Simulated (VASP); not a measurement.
# Cs2NaSbI6 (Fm-3m) in VASP: single point with PBEsol

Aim: the single point of Cs2NaSbI6 with PBEsol.

Everything below comes from runs of VASP 6.6.1. Logs are shortened: lines on timing, memory, paths and dates and some standing lists are left out, and cuts for length are marked.

### Step 1. The crystal as given

Symmetry: Fm-3m, No. 225, cubic system. Conventional cell: a = 12.097 Å, b = 12.097 Å, c = 12.097 Å, α = 90.00°, β = 90.00°, γ = 90.00°. Cs (site symmetry -43m) has 12 I at 4.28 Å as nearest neighbours. Na (site symmetry m-3m) has 6 I at 3.07 Å as nearest neighbours. Sb (site symmetry m-3m) has 6 I at 2.98 Å as nearest neighbours. I (site symmetry 4mm) has 1 Sb at 2.98 Å and 1 Na at 3.07 Å as nearest neighbours.

The cell comes from a database or a generator and needn't be the stable form of this composition.

### Step 2. Single point, PBEsol

File INCAR:

```
PREC = Accurate ; ENCUT = 520
EDIFF = 1E-7 ; ISMEAR = 0
SIGMA = 0.05 ; LREAL = False
LASPH = True ; NELM = 60
ALGO = Normal ; ISIF = 2
LWAVE = False ; LCHARG = False
GGA = PS ; NBANDS = 47
```

File KPOINTS:

```
Automatic mesh
0
Gamma
  4 4 4
```

File POSCAR:

```
Cs2NaSbI6
1.0
    0.0000000000      6.0486510246      6.0486510246
    6.0486510246      0.0000000000      6.0486510246
    6.0486510246      6.0486510246      0.0000000000
Cs Na Sb I
2 1 1 6
Direct
    0.7500000000      0.7500000000      0.7500000000
    0.2500000000      0.2500000000      0.2500000000
    0.5000000000      0.5000000000      0.5000000000
    0.0000000000      0.0000000000      0.0000000000
    0.7538000676      0.2461999324      0.2461999324
    0.2461999324      0.2461999324      0.7538000676
    0.2461999324      0.7538000676      0.7538000676
    0.2461999324      0.7538000676      0.2461999324
    0.7538000676      0.2461999324      0.7538000676
    0.7538000676      0.7538000676      0.2461999324
```

Potentials or basis: VASP PAW PBE potentials, release 64 (Cs_sv, Na_pv, Sb, I).

Command:

```sh
cat potpaw_PBE.64/Cs_sv/POTCAR potpaw_PBE.64/Na_pv/POTCAR potpaw_PBE.64/Sb/POTCAR potpaw_PBE.64/I/POTCAR > POTCAR
mpirun -np 1 vasp_std > vasp.out
```

OUTCAR:

```text
PREC = Accurate
   ENCUT = 520
   EDIFF = 1E-7
   ISMEAR = 0
   LREAL = False
   LASPH = True
   NELM = 60
   ISIF = 2
   GGA = PS

 ion  position               nearest neighbor table
   1  0.750  0.750  0.750-
   2  0.250  0.250  0.250-
   3  0.500  0.500  0.500-   5 3.07   6 3.07   7 3.07   8 3.07   9 3.07  10 3.07
   4  0.000  0.000  0.000-   5 2.98   6 2.98   7 2.98   8 2.98   9 2.98  10 2.98
   5  0.754  0.246  0.246-   4 2.98   3 3.07
   6  0.246  0.246  0.754-   4 2.98   3 3.07
   7  0.246  0.754  0.754-   4 2.98   3 3.07
   8  0.246  0.754  0.246-   4 2.98   3 3.07
   9  0.754  0.246  0.754-   4 2.98   3 3.07
  10  0.754  0.754  0.246-   4 2.98   3 3.07

  LATTYP: Found a face centered cubic cell.
 ALAT       =    12.0973020492

  Lattice vectors:

 A1 = (   0.0000000000,   6.0486510246,   6.0486510246)
 A2 = (   6.0486510246,   0.0000000000,   6.0486510246)
 A3 = (   6.0486510246,   6.0486510246,   0.0000000000)

Analysis of symmetry for initial positions (statically):
=====================================================================
 Subroutine PRICEL returns:
 Original cell was already a primitive cell.

 Routine SETGRP: Setting up the symmetry group for a
 face centered cubic supercell.

 Subroutine GETGRP returns: Found 48 space group operations
 (whereof 48 operations were pure point group operations)
 out of a pool of 48 trial point group operations.

The static configuration has the point symmetry O_h .

Analysis of symmetry for dynamics (positions and initial velocities):
=====================================================================
 Subroutine PRICEL returns:
 Original cell was already a primitive cell.

 Routine SETGRP: Setting up the symmetry group for a
 face centered cubic supercell.

 Subroutine GETGRP returns: Found 48 space group operations
 (whereof 48 operations were pure point group operations)
 out of a pool of 48 trial point group operations.

The dynamic configuration has the point symmetry O_h .

 Subroutine INISYM returns: Found 48 space group operations
 (whereof 48 operations are pure point group operations),
 and found     1 'primitive' translations

[... 97 lines left out ...]
   IBRION =     -1    ionic relax: 0-MD 1-quasi-New 2-CG
   NFREE  =      0    steps in history (QN), initial steepest desc. (CG)
   ISIF   =      2    stress and relaxation
   ISYM   =      2    0-nonsym 1-usesym 2-fastsym
   POTIM  = 0.5000    time-step for ionic-motion
   TEBEG  =    0.0;   TEEND  =   0.0 temperature during run
   PSTRESS=    0.0 pullay stress
   NELECT =      72.0000    total number of electrons
   NUPDOWN=      -1.0000    fix difference up-down
   EMIN   =  10.00;   EMAX   =-10.00  energy-range for DOS
   EFERMI =   0.00;   METHOD = LEGACY
   ISMEAR =     0;   SIGMA  =   0.05  broadening in eV -4-tet -1-fermi 0-gaus
   EFERMI_NEDOS =   21; number of points for ismear=-14 and -15
   IALGO  =     38    algorithm
   IMIX   =      4    mixing-type and parameters
     AMIX     =   0.40;   BMIX     =  1.00
     AMIX_MAG =   1.60;   BMIX_MAG =  1.00
  volume/ion in A,a.u.               =      44.26       298.68
  Fermi-wavevector in a.u.,A,eV,Ry     =   0.893684  1.688817 10.866571  0.798670
  Thomas-Fermi vector in A             =   2.015792
   LORBIT       =      0    0 simple, 1 ext, 2 COOP (PROOUT), +10 PAW based schemes
   GGA     = PS    functional components
   LHFCALC =     F    Hartree Fock is set to
   AEXX    =    0.0000 exact exchange contribution
   IVDW    =     0    specifies the selected vdW correction
   LEPSILON=     F    determine dielectric tensor
   LRPA    =     F    only Hartree local field effects (RPA)
 non-spin polarized calculation
 Gauss-broadening in eV      SIGMA  =   0.05
  energy-cutoff  :      520.00
  volume of cell :      442.59
 maximum number of plane-waves:     11968
   NGX = 31   NGY = 31   NGZ = 31

 number of electron      71.9999989 magnetization

 Free energy of the ion-electron system (eV)
  ---------------------------------------------------
  ext. energy  EPLUGINS =         0.00000000
  ---------------------------------------------------
  free energy    TOTEN  =       -28.38283984 eV

  energy without entropy =      -28.38283984  energy(sigma->0) =      -28.38283984

 E-fermi :   1.6347     XC(G=0):  -7.8104

 val. band max:        1.3591336850   @ k =  -0.2500   0.5000   0.2500
 cond. band min:       3.1787416223   @ k =   0.5000   0.0000   0.0000
 fundamental gap:      1.8196079373
 Fermi energy:         1.6346825661

 k-point     1 :       0.0000    0.0000    0.0000
  band No.  band energies     occupation
      1     -21.4842      2.00000
      2     -21.4842      2.00000
      3     -21.4842      2.00000
      4     -19.2618      2.00000
      5     -19.2599      2.00000
      6     -10.8036      2.00000
[... 389 lines left out ...]
     46       7.3094      0.00000
     47       7.5036      0.00000

------------------------ aborting loop because EDIFF is reached ----------------------------------------

  FORCE on cell =-STRESS in cart. coord.  units (eV):
  Direction    XX          YY          ZZ          XY          YZ          ZX
  --------------------------------------------------------------------------------------
  -------------------------------------------------------------------------------------
  Total        0.0401491      0.0401491      0.0401491     -0.0000000      0.0000000     -0.0000000
  in kB        0.1453386      0.1453386      0.1453386     -0.0000000      0.0000000     -0.0000000
  external PRESSURE =       0.1453386 kB  Pullay stress =       0.0000000 kB

 VOLUME and BASIS-vectors are now :
 -----------------------------------------------------------------------------
  energy-cutoff  :      520.00
  volume of cell :      442.59
      direct lattice vectors                 reciprocal lattice vectors
     0.000000000  6.048651025  6.048651025    -0.082663060  0.082663060  0.082663060
     6.048651025  0.000000000  6.048651025     0.082663060 -0.082663060  0.082663060
     6.048651025  6.048651025  0.000000000     0.082663060  0.082663060 -0.082663060

 POSITION                                       TOTAL-FORCE (eV/Angst)
 -----------------------------------------------------------------------------------
      9.07298      9.07298      9.07298        -0.000000     -0.000000      0.000000
      3.02433      3.02433      3.02433         0.000000     -0.000000      0.000000
      6.04865      6.04865      6.04865        -0.000000     -0.000000      0.000000
      0.00000      0.00000      0.00000        -0.000000     -0.000000      0.000000
      2.97835      6.04865      6.04865        -0.002188     -0.000000      0.000000
      6.04865      6.04865      2.97835        -0.000000     -0.000000     -0.002188
      9.11895      6.04865      6.04865         0.002188     -0.000000      0.000000
      6.04865      2.97835      6.04865        -0.000000     -0.002188      0.000000
      6.04865      9.11895      6.04865        -0.000000      0.002188      0.000000
      6.04865      6.04865      9.11895        -0.000000     -0.000000      0.002188
 -----------------------------------------------------------------------------------
    total drift:                               -0.000000      0.000000      0.000000

  FREE ENERGIE OF THE ION-ELECTRON SYSTEM (eV)
  ---------------------------------------------------
  free  energy   TOTEN  =       -28.3828398364 eV

  energy  without entropy=      -28.3828398364  energy(sigma->0) =      -28.38283984
```

stdout:

```text
POSCAR found type information on POSCAR CsNaSbI
 POSCAR found :  4 types and      10 ions
 scaLAPACK will be used
 -----------------------------------------------------------------------------
|                                                                             |
|                                                                             |
|     You enforced a specific xc type in the INCAR file but a different       |
|     I HOPE YOU KNOW WHAT YOU ARE DOING!                                     |
|                                                                             |
 -----------------------------------------------------------------------------

 LDA part: xc-table for (Slater+PW92), standard interpolation
 POSCAR, INCAR and KPOINTS ok, starting setup
 FFT: planning ... GRIDC
 FFT: planning ... GRID_SOFT
 FFT: planning ... GRID
 WAVECAR not read
 entering main loop
```

It took 4.6 min on 1 thread of AMD EPYC 7R13 (Zen 3), shared host; peak memory 0.61 GiB.

Results:

```
Free energy            : -28.3828 eV
Pressure               : 0.0 GPa
Band gap on the k mesh : 1.82 eV, indirect (least direct gap 2.10 eV)
```

Forces on the atoms (eV/Å):
```
Cs   0.000  0.000  0.000
Cs   0.000  0.000  0.000
Na   0.000  0.000  0.000
Sb   0.000  0.000  0.000
I   -0.002  0.000  0.000
I    0.000  0.000 -0.002
I    0.002  0.000  0.000
I    0.000 -0.002  0.000
I    0.000  0.002  0.000
I    0.000  0.000  0.002
```

Levels at points of the mesh, in eV from the valence-band top:
```tsv
k point	band 33	band 34	band 35	band 36	band 37	band 38	band 39	band 40
(0.00, 0.00, 0.00)	-0.66	-0.15	-0.15	-0.15	2.47	2.47	2.47	3.68
(0.50, 0.00, 0.00)	-0.48	-0.48	-0.48	-0.29	1.82	3.27	3.27	4.79
(0.50, 0.50, 0.00)	-0.80	-0.80	-0.18	-0.02	2.82	2.82	3.04	5.37
```

Caveat: the PAW data sets were made with another functional, which shifts forces and pressure a little; spin-orbit coupling is left out, which moves the levels of the heavy elements.
